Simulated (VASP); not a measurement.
# Ga2Cu (P4/mmm) in VASP: a series of runs, part 2 of 2

VASP 6.6.1. Earlier steps stand in the parts before.

### Step 3. Single point, PBEsol

INCAR

```
PREC = Accurate ; ENCUT = 520
EDIFF = 1E-6 ; ISMEAR = -1
SIGMA = 0.01 ; LREAL = F
LASPH = T ; NELM = 100
ALGO = Normal ; ISIF = 2
LWAVE = F ; LCHARG = F
GGA = PS ; NBANDS = 26
```

KPOINTS

```
Automatic mesh
0
Gamma
  8 8 4
```

POSCAR

```
Ga2Cu
1.0
    2.8300000000      0.0000000000      0.0000000000
    0.0000000000      2.8300000000      0.0000000000
    0.0000000000      0.0000000000      5.8390000000
Ga Cu
2 1
Direct
    0.5000000000      0.5000000000      0.2950000000
    0.5000000000      0.5000000000      0.7050000000
    0.0000000000      0.0000000000      0.0000000000
```

Potentials or basis: VASP PAW PBE potentials, release 64 (Ga_d, Cu).

Command:

```
cat potpaw_PBE.64/Ga_d/POTCAR potpaw_PBE.64/Cu/POTCAR > POTCAR
mpirun -np 1 vasp_std > vasp.out
```

OUTCAR:

```text
PREC = Accurate
   ENCUT = 520
   EDIFF = 1E-6
   ISMEAR = -1
   LREAL = F
   LASPH = T
   NELM = 100
   ISIF = 2
   GGA = PS

 ion  position               nearest neighbor table
   1  0.500  0.500  0.295-   2 2.39   3 2.64   3 2.64   3 2.64   3 2.64
   2  0.500  0.500  0.705-   1 2.39   3 2.64   3 2.64   3 2.64   3 2.64
   3  0.000  0.000  0.000-   1 2.64   2 2.64   1 2.64   2 2.64   1 2.64   2 2.64   1 2.64   2 2.64

  LATTYP: Found a simple tetragonal cell.
 ALAT       =     2.8300000000
 C/A-ratio  =     2.0632508834

  Lattice vectors:

 A1 = (   2.8300000000,   0.0000000000,   0.0000000000)
 A2 = (   0.0000000000,   2.8300000000,   0.0000000000)
 A3 = (   0.0000000000,   0.0000000000,   5.8390000000)

Analysis of symmetry for initial positions (statically):
=====================================================================
 Subroutine PRICEL returns:
 Original cell was already a primitive cell.

 Routine SETGRP: Setting up the symmetry group for a
 simple tetragonal supercell.

 Subroutine GETGRP returns: Found 16 space group operations
 (whereof 16 operations were pure point group operations)
 out of a pool of 16 trial point group operations.

The static configuration has the point symmetry D_4h.

Analysis of symmetry for dynamics (positions and initial velocities):
=====================================================================
 Subroutine PRICEL returns:
 Original cell was already a primitive cell.

 Routine SETGRP: Setting up the symmetry group for a
 simple tetragonal supercell.

 Subroutine GETGRP returns: Found 16 space group operations
 (whereof 16 operations were pure point group operations)
 out of a pool of 16 trial point group operations.

The dynamic configuration has the point symmetry D_4h.

 Subroutine INISYM returns: Found 16 space group operations
 (whereof 16 operations are pure point group operations),
 and found     1 'primitive' translations

----------------------------------------------------------------------------------------

                                     Primitive cell

  volume of cell :      46.7640

  direct lattice vectors                    reciprocal lattice vectors
     2.830000000  0.000000000  0.000000000     0.353356890  0.000000000  0.000000000
     0.000000000  2.830000000  0.000000000     0.000000000  0.353356890  0.000000000
     0.000000000  0.000000000  5.839000000     0.000000000  0.000000000  0.171262202

  length of vectors
     2.830000000  2.830000000  5.839000000     0.353356890  0.353356890  0.171262202

  position of ions in fractional coordinates (direct lattice)
     0.500000000  0.500000000  0.295000000
     0.500000000  0.500000000  0.705000000
     0.000000000  0.000000000  0.000000000

  ion indices of the primitive-cell ions
   primitive index   ion index
                 1           1
                 2           2
                 3           3

----------------------------------------------------------------------------------------

 KPOINTS: Automatic mesh

Automatic generation of k-mesh.
 Grid dimensions read from file:
 generate k-points for:    8    8    4

 Generating k-lattice:

  Cartesian coordinates                     Fractional coordinates (reciprocal lattice)
     0.044169611  0.000000000  0.000000000     0.125000000  0.000000000  0.000000000
     0.000000000  0.044169611  0.000000000     0.000000000  0.125000000  0.000000000
     0.000000000  0.000000000  0.042815551     0.000000000  0.000000000  0.250000000

  Length of vectors
     0.044169611  0.044169611  0.042815551

  Shift w.r.t. Gamma in fractional coordinates (k-lattice)
     0.000000000  0.000000000  0.000000000

 Subroutine IBZKPT returns following result:
 ===========================================

 Found     45 irreducible k-points:

 Following reciprocal coordinates:
            Coordinates               Weight
  0.000000  0.000000  0.000000      1.000000
  0.125000  0.000000  0.000000      4.000000
  0.250000  0.000000  0.000000      4.000000
  0.375000  0.000000  0.000000      4.000000
  0.500000  0.000000  0.000000      2.000000
  0.125000  0.125000  0.000000      4.000000
[... 16 lines left out ...]
  0.375000  0.125000  0.250000     16.000000
  0.500000  0.125000  0.250000      8.000000
 [... further k-points ...]
   k-points           NKPTS =     45   k-points in BZ     NKDIM =     45   number of bands    NBANDS=     26
   number of dos      NEDOS =    301   number of ions     NIONS =      3
   total plane-waves  NPLWV =  27648
   dimension x,y,z NGX =    24 NGY =   24 NGZ =   48
   dimension x,y,z NGXF=    48 NGYF=   48 NGZF=   96
   ions per type =               2   1
   NGX,Y,Z   is equivalent  to a cutoff of  14.10, 14.10, 13.67 a.u.
   NGXF,Y,Z  is equivalent  to a cutoff of  28.20, 28.20, 27.33 a.u.
 SYSTEM =  unknown system
   PREC   = accura    normal or accurate (medium, high low for compatibility)
   ISTART =      0    job   : 0-new  1-cont  2-samecut
   ICHARG =      2    charge: 1-file 2-atom 10-const
   ISPIN  =      1    spin polarized calculation?
   LNONCOLLINEAR =      F non collinear calculations
   LSORBIT =      F    spin-orbit coupling
   LASPH  =      T    aspherical Exc in radial PAW
   ENCUT  =  520.0 eV  38.22 Ry    6.18 a.u.   5.26  5.26 10.86*2*pi/ulx,y,z
   NELM   =    100;   NELMIN=  2; NELMDL= -5     # of ELM steps
   EDIFF  = 0.1E-05   stopping-criterion for ELM
   LREAL  =      F    real-space projection
[... 7 lines left out ...]
   TEBEG  =    0.0;   TEEND  =   0.0 temperature during run
   PSTRESS=    0.0 pullay stress
   NELECT =      37.0000    total number of electrons
   NUPDOWN=      -1.0000    fix difference up-down
   EMIN   =  10.00;   EMAX   =-10.00  energy-range for DOS
   EFERMI =   0.00;   METHOD = LEGACY
   ISMEAR =    -1;   SIGMA  =   0.01  broadening in eV -4-tet -1-fermi 0-gaus
   EFERMI_NEDOS =   21; number of points for ismear=-14 and -15
   IALGO  =     38    algorithm
   IMIX   =      4    mixing-type and parameters
     AMIX     =   0.40;   BMIX     =  1.00
     AMIX_MAG =   1.60;   BMIX_MAG =  1.00
  volume/ion in A,a.u.               =      15.59       105.19
  Fermi-wavevector in a.u.,A,eV,Ry     =   1.514159  2.861347 31.193791  2.292679
  Thomas-Fermi vector in A             =   2.623854
   LORBIT       =      0    0 simple, 1 ext, 2 COOP (PROOUT), +10 PAW based schemes
   GGA     = PS    functional components
   LHFCALC =     F    Hartree Fock is set to
   AEXX    =    0.0000 exact exchange contribution
   IVDW    =     0    specifies the selected vdW correction
   LEPSILON=     F    determine dielectric tensor
   LRPA    =     F    only Hartree local field effects (RPA)
 non-spin polarized calculation
  energy-cutoff  :      520.00
  volume of cell :       46.76
 maximum number of plane-waves:      1288
 NGX is ok and might be reduce to    24
   NGX = 11   NGY = 11   NGZ = 21

 number of electron      37.0000001 magnetization

 Free energy of the ion-electron system (eV)
  ---------------------------------------------------
  ext. energy  EPLUGINS =         0.00000000
  ---------------------------------------------------
  free energy    TOTEN  =       -11.24850441 eV

  energy without entropy =      -11.24738498  energy(sigma->0) =      -11.24794469

 E-fermi :   6.6238     XC(G=0): -11.8391

 val. band max:        6.6227933825   @ k =   0.3750   0.2500   0.2500
 cond. band min:       6.6559356343   @ k =   0.5000   0.3750   0.2500
 fundamental gap:      0.0331422518
 Fermi energy:         6.6238376648

 k-point     1 :       0.0000    0.0000    0.0000
  band No.  band energies     occupation
      1      -8.7929      2.00000
      2      -8.7127      2.00000
      3      -8.6553      2.00000
      4      -8.4581      2.00000
      5      -8.4581      2.00000
      6      -8.3420      2.00000
[... 18 lines left out ...]
     25      17.0450      0.00000
     26      18.0892      0.00000
[... 644 lines left out ...]
      4      -8.4664      2.00000
      5      -8.4631      2.00000
      6      -8.4380      2.00000
[... 18 lines left out ...]
     25      16.4774      0.00000
     26      17.0537      0.00000

 [... further k-points ...]

------------------------ aborting loop because EDIFF is reached ----------------------------------------

  FORCE on cell =-STRESS in cart. coord.  units (eV):
  Direction    XX          YY          ZZ          XY          YZ          ZX
  --------------------------------------------------------------------------------------
  -------------------------------------------------------------------------------------
  Total       -1.5571279     -1.5571279     -0.2145601      0.0000000      0.0000000     -0.0000000
  in kB      -53.3486606    -53.3486606     -7.3510308      0.0000000      0.0000000     -0.0000000
  external PRESSURE =     -38.0161173 kB  Pullay stress =       0.0000000 kB

 VOLUME and BASIS-vectors are now :
 -----------------------------------------------------------------------------
  energy-cutoff  :      520.00
  volume of cell :       46.76
      direct lattice vectors                 reciprocal lattice vectors
     2.830000000  0.000000000  0.000000000     0.353356890  0.000000000  0.000000000
     0.000000000  2.830000000  0.000000000     0.000000000  0.353356890  0.000000000
     0.000000000  0.000000000  5.839000000     0.000000000  0.000000000  0.171262202

 POSITION                                       TOTAL-FORCE (eV/Angst)
 -----------------------------------------------------------------------------------
      1.41500      1.41500      1.72251         0.000000     -0.000000     -1.117521
      1.41500      1.41500      4.11649        -0.000000      0.000000      1.117521
      0.00000      0.00000      0.00000         0.000000      0.000000      0.000000
 -----------------------------------------------------------------------------------
    total drift:                                0.000000     -0.000000      0.000000

  FREE ENERGIE OF THE ION-ELECTRON SYSTEM (eV)
  ---------------------------------------------------
  free  energy   TOTEN  =       -11.2485044078 eV

  energy  without entropy=      -11.2473849805  energy(sigma->0) =      -11.24794469
```

stdout:

```text
POSCAR found type information on POSCAR GaCu
 POSCAR found :  2 types and       3 ions
 scaLAPACK will be used
 -----------------------------------------------------------------------------
|                                                                             |
|                                                                             |
|     You enforced a specific xc type in the INCAR file but a different       |
|     I HOPE YOU KNOW WHAT YOU ARE DOING!                                     |
|                                                                             |
 -----------------------------------------------------------------------------

 LDA part: xc-table for (Slater+PW92), standard interpolation
 POSCAR, INCAR and KPOINTS ok, starting setup
 FFT: planning ... GRIDC
 FFT: planning ... GRID_SOFT
 FFT: planning ... GRID
 WAVECAR not read
 entering main loop
```

Run time: 25 s. Hardware: 1 thread of Intel Xeon Platinum 8488C (Sapphire Rapids), shared host; peak memory 0.2 GiB.

What came out:

| Property | Result |
| --- | --- |
| Free energy | -11.2485 eV |
| Pressure | -3.8 GPa |
| Largest force | 1.118 eV/Å |
| Band gap on the k mesh | none (metal or under the smearing width) |

Forces on the atoms (eV/Å):
```
Ga   0.000  0.000 -1.118
Ga   0.000  0.000  1.118
Cu   0.000  0.000  0.000
```

Caveat: the PAW data sets were made with another functional, which shifts forces and pressure a little.
